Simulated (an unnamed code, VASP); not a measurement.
**InSe: VASP beside the unnamed code**

Aim: how closely do two programs agree when they are given the same cell, functional and k mesh? The cell is taken from a series of VASP runs on this material, whose earlier steps may have relaxed, scaled or displaced it; both programs get it as it stands.

Method: plane waves, with VASP 6.6.1 beside it; relaxation of cell and atoms at LDA, in the unnamed code.

### 1. The starting structure

The structure is trigonal, space group R3m (No. 160). Conventional cell: a = 3.978 Å, b = 3.978 Å, c = 24.382 Å, α = 90.00°, β = 90.00°, γ = 120.00°. Nearest to In lie 3 Se at 2.62 Å and 1 In at 2.74 Å. Nearest to Se lie 3 In at 2.62 Å. Se has 3 In at 2.62 Å nearest. Farther neighbours and most contacts between anions are not listed.

As a file:

```xyz
4
Lattice="1.9890 1.1484 8.1274 -1.9890 1.1484 8.1274 0.0000 -2.2967 8.1274" Properties=species:S:1:pos:R:3 pbc="T T T"
In    0.0000    0.0000   21.6419
In    0.0000    0.0000    0.0042
Se    0.0000    0.0000    4.1206
Se    0.0000    0.0000    9.3998
```

### 2. VASP: relaxation of cell and atoms, LDA

The relaxed volume is the usual yardstick between codes: its relative difference is about their pressure difference at one cell divided by the bulk modulus.

Lines of VASP's logs that name or quote its potential files are left out.

Input file INCAR:

```
SYSTEM = InSe
PREC = Accurate
ENCUT = 450
EDIFF = 1E-06
NELM = 100
ISMEAR = 0
SIGMA = 0.03
LREAL = .FALSE.
ALGO = Normal
GGA = CA
NBANDS = 25
LORBIT = 11
LWAVE = .FALSE.
LCHARG = .FALSE.
KPAR = 8
IBRION = 2
NSW = 50
ISIF = 3
EDIFFG = -0.006
```

Input file POSCAR:

```
InSe
1.0
    1.9890253529      1.1483643229      8.1274262919
   -1.9890253529      1.1483643229      8.1274262919
    0.0000000000     -2.2967286459      8.1274262919
In Se
2 2
Direct
    0.8876072909      0.8876072909      0.8876072909
    0.0001739159      0.0001739159      0.0001739159
    0.1689998719      0.1689998719      0.1689998719
    0.3855189214      0.3855189214      0.3855189214
```

Input file KPOINTS:

```
Automatic mesh
0
Gamma
6 6 6
0 0 0
```

The projector-augmented-wave data sets are In_d and Se (LDA family, release 64).

Run with:

```console
mpirun -np 8 vasp_std
```

Numbers of over 12 decimals in the logs are rounded to 6 here.

Log:

```text
[banner, memory and clock lines left out]
running    8 mpi-ranks, on    1 nodes
 distrk:  each k-point on    1 cores,    8 groups
 distr:  one band on    1 cores,    1 groups

 POSCAR found type information on POSCAR InSe
 POSCAR found :  2 types and       4 ions
|                                                                             |
|           W    W    AA    RRRRR   N    N  II  N    N   GGGG   !!!           |
|           W    W   A  A   R    R  NN   N  II  NN   N  G    G  !!!           |
|           W    W  A    A  R    R  N N  N  II  N N  N  G       !!!           |
|           W WW W  AAAAAA  RRRRR   N  N N  II  N  N N  G  GGG   !            |
|           WW  WW  A    A  R   R   N   NN  II  N   NN  G    G                |
|           W    W  A    A  R    R  N    N  II  N    N   GGGG   !!!           |
|                                                                             |
|     For optimal performance we recommend to set                             |
|       NCORE = 2 up to number-of-cores-per-socket                            |
|     NCORE specifies how many cores store one orbital (NPAR=cpu/NCORE).      |
|     This setting can greatly improve the performance of VASP for DFT.       |
|     The default, NCORE=1 might be grossly inefficient on modern             |
|     multi-core architectures or massively parallel machines. Do your        |
|     Unfortunately you need to use the default for GW and RPA                |
|     calculations (for HF NCORE is supported but not extensively tested      |
|     yet).                                                                   |
|                                                                             |

 LDA part: xc-table for (Slater(with rela. corr.)+CA(PZ))
 , standard interpolation
 POSCAR, INCAR and KPOINTS ok, starting setup
 FFT: planning ... GRIDC
 FFT: planning ... GRID_SOFT
 FFT: planning ... GRID
 WAVECAR not read
 entering main loop
       N       E                     dE             d eps       ncg     rms          rms(c)
DAV:   1     0.317443110413E+03    0.31744E+03   -0.16140E+04  1600   0.153E+03
DAV:   2     0.190669046913E+02   -0.29838E+03   -0.29212E+03  1641   0.380E+02
DAV:   3    -0.156494662382E+02   -0.34716E+02   -0.33977E+02  2082   0.145E+02
DAV:   4    -0.171023204705E+02   -0.14529E+01   -0.14502E+01  1854   0.316E+01
DAV:   5    -0.171650358054E+02   -0.62715E-01   -0.62707E-01  2598   0.608E+00    0.714E+00
DAV:   6    -0.167149763451E+02    0.45006E+00   -0.93418E-01  2163   0.159E+01    0.436E+00
DAV:   7    -0.166714298185E+02    0.43547E-01   -0.34535E-01  2141   0.432E+00    0.109E+00
DAV:   8    -0.166658312254E+02    0.55986E-02   -0.29291E-02  2453   0.200E+00    0.588E-01
DAV:   9    -0.166649965688E+02    0.83466E-03   -0.46704E-03  1885   0.445E-01    0.141E-01
DAV:  10    -0.166650091539E+02   -0.12585E-04   -0.29059E-04  2519   0.136E-01    0.808E-02
DAV:  11    -0.166650211830E+02   -0.12029E-04   -0.58999E-05  2152   0.832E-02    0.187E-02
DAV:  12    -0.166650175700E+02    0.36130E-05   -0.10979E-05  2346   0.369E-02    0.126E-02
DAV:  13    -0.166650178895E+02   -0.31950E-06   -0.16748E-06  1293   0.856E-03
   1 F= -.16665018E+02 E0= -.16665018E+02  d E =-.166650E+02
 curvature:   0.00 expect dE= 0.000E+00 dE for cont linesearch  0.000E+00
 trial: gam= 0.00000 g(F)=  0.194E-05 g(S)=  0.417E-04 ort = 0.000E+00 (trialstep = 0.100E+01)
 search vector abs. value=  0.436E-04
 bond charge predicted
       N       E                     dE             d eps       ncg     rms          rms(c)
DAV:   1    -0.166655261475E+02   -0.50858E-03   -0.13574E-02  2031   0.193E+00    0.142E-01
DAV:   2    -0.166650880503E+02    0.43810E-03   -0.10881E-03  2044   0.617E-01    0.507E-02
DAV:   3    -0.166650166864E+02    0.71364E-04   -0.25529E-04  2092   0.276E-01    0.197E-02
DAV:   4    -0.166650155194E+02    0.11670E-05   -0.17181E-05  1681   0.300E-02    0.133E-02
DAV:   5    -0.166650142457E+02    0.12737E-05   -0.78830E-07  1060   0.161E-02    0.718E-03
DAV:   6    -0.166650138633E+02    0.38240E-06   -0.14519E-06  1303   0.106E-02
   2 F= -.16665014E+02 E0= -.16665014E+02  d E =0.402620E-05
 trial-energy change:    0.000004  1 .order   -0.000004   -0.000044    0.000037
 step:   0.4075(harm=  0.5440)  dis= 0.00007  next Energy=   -16.665026 (dE=-0.838E-05)
 bond charge predicted
       N       E                     dE             d eps       ncg     rms          rms(c)
DAV:   1    -0.166652044834E+02   -0.19024E-03   -0.47993E-03  2031   0.114E+00    0.859E-02
DAV:   2    -0.166650506544E+02    0.15383E-03   -0.38516E-04  2028   0.370E-01    0.307E-02
DAV:   3    -0.166650256599E+02    0.24995E-04   -0.89738E-05  2082   0.165E-01    0.104E-02
DAV:   4    -0.166650252479E+02    0.41193E-06   -0.59653E-06  1645   0.178E-02
   3 F= -.16665025E+02 E0= -.16665025E+02  d E =-.735837E-05
 curvature:  -0.25 expect dE=-0.392E-07 dE for cont linesearch -0.129E-07
 trial: gam=-0.03092 g(F)=  0.912E-07 g(S)=  0.671E-07 ort = 0.151E-05 (trialstep = 0.882E+00)
 search vector abs. value=  0.107E-06
 reached required accuracy - stopping structural energy minimisation
```

From OUTCAR (step 2):

```text
ion  position               nearest neighbor table
   1  0.888  0.888  0.888-   3 2.62   3 2.62   3 2.62   2 2.74
   2  0.000  0.000  0.000-   4 2.62   4 2.62   4 2.62   1 2.74
   3  0.169  0.169  0.169-   1 2.62   1 2.62   1 2.62
   4  0.386  0.386  0.386-   2 2.62   2 2.62   2 2.62

  LATTYP: Found a trigonal (rhomboedric) cell.
 ALAT       =     8.4457101894
 COS(alpha) =     0.8890727405

 Subroutine GETGRP returns: Found  6 space group operations
 (whereof  6 operations were pure point group operations)

The static configuration has the point symmetry C_3v.

 Found     32 irreducible k-points:

   k-points           NKPTS =     32   k-points in BZ     NKDIM =     32   number of bands    NBANDS=     25

   dimension x,y,z NGX =    60 NGY =   60 NGZ =   60
   dimension x,y,z NGXF=   120 NGYF=  120 NGZF=  120

   ENCUT  =  450.0 eV  33.07 Ry    5.75 a.u.  14.61 14.61 14.61*2*pi/ulx,y,z

   NELECT =      38.0000    total number of electrons

 k-points in reciprocal lattice and weights: Automatic mesh
   0.00000000  0.00000000  0.00000000       0.005
   0.16666667  0.00000000  0.00000000       0.028
   0.33333333  0.00000000  0.00000000       0.028
   0.50000000  0.00000000 -0.00000000       0.014
   0.16666667  0.16666667  0.00000000       0.028
   0.33333333  0.16666667 -0.00000000       0.056
   0.50000000  0.16666667  0.00000000       0.056
  -0.33333333  0.16666667 -0.00000000       0.056
  -0.16666667  0.16666667  0.00000000       0.028
[...]
-0.33333333  0.50000000  0.33333333       0.028
   0.50000000  0.50000000  0.50000000       0.005

 average (electrostatic) potential at core
       1 -96.2444       2 -96.2473       3 -59.9136       4 -59.9157

 E-fermi :   4.6193

 k-point     1 :       0.0000    0.0000    0.0000
  band No.  band energies     occupation
    ...
     15       2.7172      2.00000
     16       3.0451      2.00000
     17       3.0451      2.00000
     18       3.2188      2.00000
     19       3.2188      2.00000
     20       6.2177      0.00000
     21       6.4332      0.00000
     22       8.6894      0.00000
     23       8.6894      0.00000
     24       9.5228      0.00000
    ...

 k-point     2 :       0.1667    0.0000    0.0000
  band No.  band energies     occupation
    ...
     15       1.5475      2.00000
     16       2.6279      2.00000
     17       2.6998      2.00000
     18       2.9364      2.00000
     19       3.3296      2.00000
     20       6.5712      0.00000
     21       7.0413      0.00000
     22       8.0779      0.00000
     23       8.8587      0.00000
     24       8.9349      0.00000
    ...

 k-point     3 :       0.3333    0.0000    0.0000
  band No.  band energies     occupation
    ...
     15       0.3363      2.00000
     16       2.1715      2.00000
     17       2.3617      2.00000
     18       2.4097      2.00000
     19       3.1431      2.00000
     20       5.7753      0.00000
     21       6.4578      0.00000
     22       8.0910      0.00000
     23       8.6567      0.00000
     24       9.1592      0.00000
    ...

  Total        0.0016248      0.0016248      0.0005302     -0.0000000     -0.0000000      0.0000000
  in kB        0.0233599      0.0233599      0.0076227     -0.0000000     -0.0000000      0.0000000
  external PRESSURE =       0.0181142 kB  Pullay stress =       0.0000000 kB

  energy-cutoff  :      450.00
  volume of cell :      111.44
      direct lattice vectors                 reciprocal lattice vectors
     1.989372976  1.148565023  8.128641887     0.251335474  0.145108604  0.041007260
    -1.989372976  1.148565023  8.128641887    -0.251335474  0.145108604  0.041007260
    -0.000000000 -2.297130047  8.128641887     0.000000000 -0.290217207  0.041007260

 POSITION                                       TOTAL-FORCE (eV/Angst)
 -----------------------------------------------------------------------------------
     -0.00000     -0.00000     21.64518        -0.000000     -0.000000      0.000880
     -0.00000     -0.00000      0.00420         0.000000      0.000000     -0.000380
     -0.00000     -0.00000      4.12114        -0.000000     -0.000000      0.000401
     -0.00000     -0.00000      9.40131         0.000000      0.000000     -0.000900
 -----------------------------------------------------------------------------------
    total drift:                                0.000000      0.000000     -0.000025

  FREE ENERGIE OF THE ION-ELECTRON SYSTEM (eV)
  ---------------------------------------------------
  free  energy   TOTEN  =       -16.6650252479 eV

  energy  without entropy=      -16.6650252416  energy(sigma->0) =      -16.66502524

 reached required accuracy - stopping structural energy minimisation

 total charge
# of ion       s       p       d       tot
------------------------------------------
    1        0.875   0.706   9.884  11.466
    2        0.876   0.704   9.884  11.464
    3        1.479   2.335   0.026   3.839
    4        1.479   2.334   0.025   3.838
--------------------------------------------------
tot          4.709   6.078  19.819  30.607

[... 3 further parts left out ...]
```

CONTCAR:

```
InSe
   1.00000000000000
     1.9893729762029697    1.1485650233075415    8.1286418865549166
    -1.9893729762029697    1.1485650233075415    8.1286418865549166
    -0.0000000000000000   -2.2971300467151150    8.1286418865549184
  In              Se
     2     2
Direct
     0.8876094097478671    0.8876094097478671    0.8876094097478671
     0.0001722029597920    0.0001722029597920    0.0001722029597920
     0.1689966129271200    0.1689966129271200    0.1689966129271200
     0.3855217744652187    0.3855217744652187    0.3855217744652187
```

(Continued in part 2 of 2.)

[Lines on the potential files, build, host, timing and source positions are cut from VASP's logs without a mark.]

[Logs are printed without paths, hosts, clocks, repeated set-up lines and the standing remarks that a program may print on its own settings, such as how far it seeks lower states.]

[Hosts, paths, dates, database ids (printed as entryN), source tags and the programs' standing remarks are cut or masked in the printed files.]
